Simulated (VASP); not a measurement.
# MgV2O6 (C2/m) in VASP: further runs, part 2 of 2

VASP 6.6.1. The steps go on from the part before.

## Step 3: Single point, PBEsol

This run uses another cell than the first one, of 11.02 Å³/atom.

INCAR

```
SYSTEM = MgV2O6
  PREC = Accurate
  ENCUT = 520
  EDIFF = 1E-6
  ISMEAR = 0
  SIGMA = 0.02
  LREAL = .False.
  LASPH = .True.
  NELM = 60
  ALGO = Normal
  ISIF = 2
  LWAVE = .False.
  LCHARG = .True.
  GGA = PS
  LELF = .True.
  LVHAR = .True.
  NBANDS = 42
```

KPOINTS

```
Automatic mesh
0
Gamma
  8 8 4
  0 0 0
```

POSCAR

```
MgV2O6
1.0
    4.6378832044     -1.7299599446     -0.0407422677
    4.6378832044      1.7299599446     -0.0407422677
   -2.5504276510      0.0000000000      6.2058617715
Mg V O
1 2 6
Direct
    0.0000000000      0.0000000000      0.0000000000
    0.8097666058      0.8097666058      0.3475978213
    0.1902333942      0.1902333942      0.6524021787
    0.9654481280      0.9654481280      0.2816577557
    0.0345518720      0.0345518720      0.7183422443
    0.6910084152      0.6910084152      0.5621121674
    0.3089915848      0.3089915848      0.4378878326
    0.6533862756      0.6533862756      0.1141390512
    0.3466137244      0.3466137244      0.8858609488
```

Potentials or basis: VASP PAW PBE potentials, release 64 (Mg, V_sv, O).

Command:

```sh
cat potpaw_PBE.64/Mg/POTCAR potpaw_PBE.64/V_sv/POTCAR potpaw_PBE.64/O/POTCAR > POTCAR
mpirun -np 1 vasp_std > vasp.out
```

OUTCAR:

```text
SYSTEM = MgV2O6
   PREC = Accurate
   ENCUT = 520
   EDIFF = 1E-6
   ISMEAR = 0
   LREAL = .False.
   LASPH = .True.
   NELM = 60
   ISIF = 2
   GGA = PS

 ion  position               nearest neighbor table
   1  0.000  0.000  0.000-   4 2.04   5 2.04   8 2.18   8 2.18   9 2.18   9 2.18
   2  0.810  0.810  0.348-   4 1.67   8 1.67   7 1.83   7 1.83   6 2.13
   3  0.190  0.190  0.652-   5 1.67   9 1.67   6 1.83   6 1.83   7 2.13
   4  0.965  0.965  0.282-   2 1.67   1 2.04
   5  0.035  0.035  0.718-   3 1.67   1 2.04
   6  0.691  0.691  0.562-   3 1.83   3 1.83   2 2.13
   7  0.309  0.309  0.438-   2 1.83   2 1.83   3 2.13
   8  0.653  0.653  0.114-   2 1.67   1 2.18   1 2.18
   9  0.347  0.347  0.886-   3 1.67   1 2.18   1 2.18

  LATTYP: Found a base centered monoclinic cell.
 ALAT       =     9.2761243092
 B/A-ratio  =     0.3729919710
 C/A-ratio  =     0.7233086381
 COS(beta)  =    -0.3882320975

  Lattice vectors:

 A1 = (   4.6378832044,  -1.7299599446,  -0.0407422677)
 A2 = (   4.6378832044,   1.7299599446,  -0.0407422677)
 A3 = (  -2.5504276510,   0.0000000000,   6.2058617715)

Analysis of symmetry for initial positions (statically):
=====================================================================
 Subroutine PRICEL returns:
 Original cell was already a primitive cell.

 Routine SETGRP: Setting up the symmetry group for a
 base centered monoclinic supercell.

 Subroutine GETGRP returns: Found  4 space group operations
 (whereof  4 operations were pure point group operations)
 out of a pool of  4 trial point group operations.

The static configuration has the point symmetry C_2h.

Analysis of symmetry for dynamics (positions and initial velocities):
=====================================================================
 Subroutine PRICEL returns:
 Original cell was already a primitive cell.
[... 146 lines left out ...]
   LORBIT       =      0    0 simple, 1 ext, 2 COOP (PROOUT), +10 PAW based schemes
   GGA     = PS    functional components
   LHFCALC =     F    Hartree Fock is set to
   AEXX    =    0.0000 exact exchange contribution
   IVDW    =     0    specifies the selected vdW correction
   LEPSILON=     F    determine dielectric tensor
   LRPA    =     F    only Hartree local field effects (RPA)
 non-spin polarized calculation
 Gauss-broadening in eV      SIGMA  =   0.02
  energy-cutoff  :      520.00
  volume of cell :       99.22
 maximum number of plane-waves:      2698
 NGX is ok and might be reduce to    40
   NGX = 19   NGY = 19   NGZ = 25

 number of electron      64.0000004 magnetization

 Free energy of the ion-electron system (eV)
  ---------------------------------------------------
  ext. energy  EPLUGINS =         0.00000000
  ---------------------------------------------------
  free energy    TOTEN  =       -74.56157774 eV

  energy without entropy =      -74.56157774  energy(sigma->0) =      -74.56157774

 E-fermi :   2.4894     XC(G=0): -10.8797

 val. band max:        2.2209479676   @ k =   0.5000  -0.0000   0.5000
 cond. band min:       4.8251132278   @ k =   0.5000   0.1250   0.5000
 fundamental gap:      2.6041652602
 Fermi energy:         2.4893653448

 k-point     1 :       0.0000    0.0000    0.0000
  band No.  band energies     occupation
      1     -61.5464      2.00000
      2     -61.5356      2.00000
      3     -35.6615      2.00000
      4     -35.6392      2.00000
      5     -35.6060      2.00000
      6     -35.5223      2.00000
[... 1069 lines left out ...]
     41       8.1646      0.00000
     42       8.9017      0.00000

 [... further k-points ...]

------------------------ aborting loop because EDIFF is reached ----------------------------------------

  FORCE on cell =-STRESS in cart. coord.  units (eV):
  Direction    XX          YY          ZZ          XY          YZ          ZX
  --------------------------------------------------------------------------------------
  -------------------------------------------------------------------------------------
  Total        0.7231955      0.2050137      0.4109438      0.0000000      0.0000000      0.0835131
  in kB       11.6774782      3.3103677      6.6355333      0.0000000      0.0000000      1.3484906
  external PRESSURE =       7.2077931 kB  Pullay stress =       0.0000000 kB

 VOLUME and BASIS-vectors are now :
 -----------------------------------------------------------------------------
  energy-cutoff  :      520.00
  volume of cell :       99.22
      direct lattice vectors                 reciprocal lattice vectors
     4.637883204 -1.729959945 -0.040742268     0.108198426 -0.289024033  0.044466388
     4.637883204  1.729959945 -0.040742268     0.108198426  0.289024033  0.044466388
    -2.550427651  0.000000000  6.205861772     0.001420673  0.000000000  0.161721830

 POSITION                                       TOTAL-FORCE (eV/Angst)
 -----------------------------------------------------------------------------------
      0.00000      0.00000      0.00000         0.000000      0.000000     -0.000000
      6.62468      0.00000      2.09116        -0.067887      0.000000      0.206322
      0.10066      0.00000      4.03322         0.067887      0.000000     -0.206322
      8.23692      0.00000      1.66926         0.208295      0.000000     -0.080354
     -1.51158      0.00000      4.45512        -0.208295      0.000000      0.080354
      4.97601      0.00000      3.43208         0.000588      0.000000     -0.018465
      1.74933      0.00000      2.69229        -0.000588      0.000000      0.018465
      5.76956      0.00000      0.65509        -0.117345      0.000000     -0.184156
      0.95578      0.00000      5.46929         0.117345      0.000000      0.184156
 -----------------------------------------------------------------------------------
    total drift:                                0.000000      0.000000     -0.000000

  FREE ENERGIE OF THE ION-ELECTRON SYSTEM (eV)
  ---------------------------------------------------
  free  energy   TOTEN  =       -74.5615777418 eV

  energy  without entropy=      -74.5615777418  energy(sigma->0) =      -74.56157774
```

Wall time 14 min (1 thread of Intel Xeon 8259CL, shared host); peak memory 0.45 GiB.

What came out:

```
Free energy            : -74.5616 eV
Pressure               : 0.7 GPa
Largest force          : 0.223 eV/Å
Band gap on the k mesh : 2.60 eV (least direct gap 2.64 eV)
```

Forces on the atoms (eV/Å):
```
Mg   0.000  0.000  0.000
V   -0.068  0.000  0.206
V    0.068  0.000 -0.206
O    0.208  0.000 -0.080
O   -0.208  0.000  0.080
O    0.001  0.000 -0.018
O   -0.001  0.000  0.018
O   -0.117  0.000 -0.184
O    0.117  0.000  0.184
```

Levels at points of the mesh, in eV from the valence-band top:
```tsv
k point	band 28	band 29	band 30	band 31	band 32	band 33	band 34	band 35	band 36	band 37
(0.00, 0.00, 0.00)	-1.18	-1.07	-0.81	-0.48	-0.44	2.87	2.87	3.67	3.70	4.49
(0.50, 0.00, 0.00)	-1.17	-0.77	-0.56	-0.50	-0.29	2.68	2.75	3.15	3.50	4.00
(0.50, 0.50, 0.00)	-1.41	-0.94	-0.92	-0.37	-0.29	2.80	3.08	3.30	3.63	4.40
(0.00, 0.00, 0.50)	-1.51	-0.83	-0.83	-0.79	-0.35	2.66	3.11	3.48	3.77	4.46
(0.50, 0.00, 0.50)	-1.10	-0.87	-0.80	-0.57	0.00	2.70	2.78	3.05	3.38	4.03
(0.50, 0.50, 0.50)	-1.39	-1.06	-0.99	-0.66	-0.25	2.90	2.94	3.24	3.71	4.32
```

Caveat: the PAW data sets were made with another functional, which shifts forces and pressure a little.

## Step 4: Single point, PBEsol (10.36 Å³/atom)

This run uses another cell than the first one, of 10.36 Å³/atom.

INCAR

```
PREC = Accurate ; ENCUT = 520
EDIFF = 1E-6 ; ISMEAR = 0
SIGMA = 0.02 ; LREAL = F
LASPH = T ; NELM = 100
ALGO = Normal ; ISIF = 2
LWAVE = F ; LCHARG = F
GGA = PS ; NBANDS = 42
```

KPOINTS

```
regular mesh
0
Gamma
  8 8 4
```

POSCAR

```
MgV2O6
1.0
    4.5510871857     -1.7249271359     -0.0857948302
    4.5510871857      1.7249271359     -0.0857948302
   -2.5649645622      0.0000000000      5.9889351844
Mg V O
1 2 6
Direct
    0.0000000000      0.0000000000      0.0000000000
    0.8158153006      0.8158153006      0.3531723458
    0.1841846994      0.1841846994      0.6468276542
    0.9767886460      0.9767886460      0.2906459536
    0.0232113540      0.0232113540      0.7093540464
    0.6894368059      0.6894368059      0.5610787646
    0.3105631941      0.3105631941      0.4389212354
    0.6560611151      0.6560611151      0.1060342359
    0.3439388849      0.3439388849      0.8939657641
```

Command:

```sh
cat potpaw_PBE.64/Mg/POTCAR potpaw_PBE.64/V_sv/POTCAR potpaw_PBE.64/O/POTCAR > POTCAR
mpirun -np 1 vasp_std > vasp.out
```

Wall time 5.9 min (1 thread of Intel Xeon Platinum 8488C (Sapphire Rapids), shared host); peak memory 0.41 GiB.

It converged, with:

```
Free energy            : -74.4680 eV
Pressure               : 6.7 GPa
Largest force          : 0.218 eV/Å
Band gap on the k mesh : 2.54 eV (least direct gap 2.56 eV)
```

Forces on the atoms (eV/Å):
```
Mg   0.000  0.000  0.000
V   -0.048  0.000  0.197
V    0.048  0.000 -0.197
O    0.187  0.000 -0.073
O   -0.187  0.000  0.073
O    0.004  0.000 -0.022
O   -0.004  0.000  0.022
O   -0.114  0.000 -0.186
O    0.114  0.000  0.186
```

Stress tensor (GPa, compression positive):
```
7.07 0.00 0.17
0.00 6.44 0.00
0.17 0.00 6.66
```

Levels at points of the mesh, in eV from the valence-band top:
```csv
k point,band 28,band 29,band 30,band 31,band 32,band 33,band 34,band 35,band 36,band 37
"(0.00, 0.00, 0.00)",-1.31,-1.02,-0.74,-0.58,-0.30,2.74,2.81,3.59,3.67,4.40
"(0.50, 0.00, 0.00)",-1.23,-0.74,-0.72,-0.64,-0.24,2.67,2.72,3.19,3.50,4.00
"(0.50, 0.50, 0.00)",-1.47,-1.04,-0.80,-0.37,-0.31,2.63,3.06,3.13,3.60,4.33
"(0.00, 0.00, 0.50)",-1.61,-1.06,-0.90,-0.78,-0.36,2.54,3.10,3.48,3.70,4.37
"(0.50, 0.00, 0.50)",-1.03,-0.98,-0.84,-0.50,0.00,2.69,2.75,3.09,3.38,3.99
"(0.50, 0.50, 0.50)",-1.43,-1.11,-0.90,-0.63,-0.31,2.71,2.90,3.16,3.65,4.25
```

Caveat: the cell stands under pressure; the PAW data sets were made with another functional, which shifts forces and pressure a little.

## Step 5: Single point, PBEsol (10.69 Å³/atom)

INCAR

```
SYSTEM = MgV2O6
PREC = Accurate
ENCUT = 520
EDIFF = 1E-7
ISMEAR = 0
SIGMA = 0.02
LREAL = .FALSE.
LASPH = .TRUE.
NELM = 100
ALGO = Normal
ISIF = 2
LWAVE = .FALSE.
LCHARG = .FALSE.
GGA = PS
NBANDS = 42
```

KPOINTS

```
Automatic mesh
0
G
  8 8 4
  0 0 0
```

POSCAR

```
MgV2O6
1.0
    4.5984781982     -1.7307631045     -0.0736489406
    4.5984781982      1.7307631045     -0.0736489406
   -2.5738275825      0.0000000000      6.0877633281
Mg V O
1 2 6
Direct
    0.0000000000      0.0000000000      0.0000000000
    0.8139889754      0.8139889754      0.3520353636
    0.1860110246      0.1860110246      0.6479646364
    0.9721333712      0.9721333712      0.2875193063
    0.0278666288      0.0278666288      0.7124806937
    0.6899458289      0.6899458289      0.5612542683
    0.3100541711      0.3100541711      0.4387457317
    0.6552877628      0.6552877628      0.1108997007
    0.3447122372      0.3447122372      0.8891002993
```

Command:

```sh
cat potpaw_PBE.64/Mg/POTCAR potpaw_PBE.64/V_sv/POTCAR potpaw_PBE.64/O/POTCAR > POTCAR
mpirun -np 1 vasp_std > vasp.out
```

Run time: 8.8 min. Hardware: 1 thread of Intel Xeon Platinum 8488C (Sapphire Rapids), shared host; peak memory 0.44 GiB.

Results (log left out):

| Property | Result |
| --- | --- |
| Free energy | -74.5448 eV |
| Pressure | 3.0 GPa |
| Largest force | 0.219 eV/Å |
| Band gap on the k mesh | 2.56 eV (least direct gap 2.58 eV) |

Forces in eV/Å, atoms in the order of the input:
```
Mg   0.000  0.000  0.000
V   -0.055  0.000  0.198
V    0.055  0.000 -0.198
O    0.197  0.000 -0.075
O   -0.197  0.000  0.075
O    0.003  0.000 -0.020
O   -0.003  0.000  0.020
O   -0.117  0.000 -0.185
O    0.117  0.000  0.185
```

Stress tensor (GPa, compression positive):
```
3.39 0.00 0.16
0.00 2.64 0.00
0.16 0.00 2.95
```

Levels at points of the mesh, in eV from the valence-band top:
```
           k point  band 30  band 31  band 32  band 33  band 34  band 35
(0.00, 0.00, 0.00)    -0.78    -0.54    -0.35     2.78     2.82     3.59
(0.50, 0.00, 0.00)    -0.66    -0.56    -0.27     2.67     2.72     3.16
(0.50, 0.50, 0.00)    -0.84    -0.37    -0.30     2.69     3.05     3.19
(0.00, 0.00, 0.50)    -0.84    -0.80    -0.36     2.58     3.08     3.47
(0.50, 0.00, 0.50)    -0.84    -0.52     0.00     2.69     2.76     3.06
(0.50, 0.50, 0.50)    -0.96    -0.63    -0.29     2.77     2.91     3.17
```

Caveat: the PAW data sets were made with another functional, which shifts forces and pressure a little. A k mesh can miss the band edges.

## Step 6: The runs side by side

| cell | gap on the mesh (eV) | pressure (GPa) | largest force (eV/Å) |
| --- | --- | --- | --- |
| a = 4.914, b = 4.914, c = 6.609 Å, angles 112.2, 112.2, 41.2°, 9 atoms, atomic positions A | 2.56 | 3.0 | 0.22 |
| a = 4.950, b = 4.950, c = 6.710 Å, angles 111.3, 111.3, 40.9°, 9 atoms, atomic positions B | 2.60 | 0.7 | 0.22 |
| a = 4.868, b = 4.868, c = 6.515 Å, angles 112.6, 112.6, 41.5°, 9 atoms, atomic positions C | 2.54 | 6.7 | 0.22 |

Alike in all rows: task single point; level PBEsol; potentials or basis VASP PAW PBE potentials, release 64 (Mg, V_sv, O); no spin polarisation; k mesh 8 × 8 × 4; cutoff (eV) 520; smearing gaussian 0.02 eV.

Caveats: the PAW data sets were made with another functional, which shifts forces and pressure a little; the cell stands under pressure (at least some runs).

Total energies depend on the potentials used, so only differences within one code and one set of settings carry meaning.
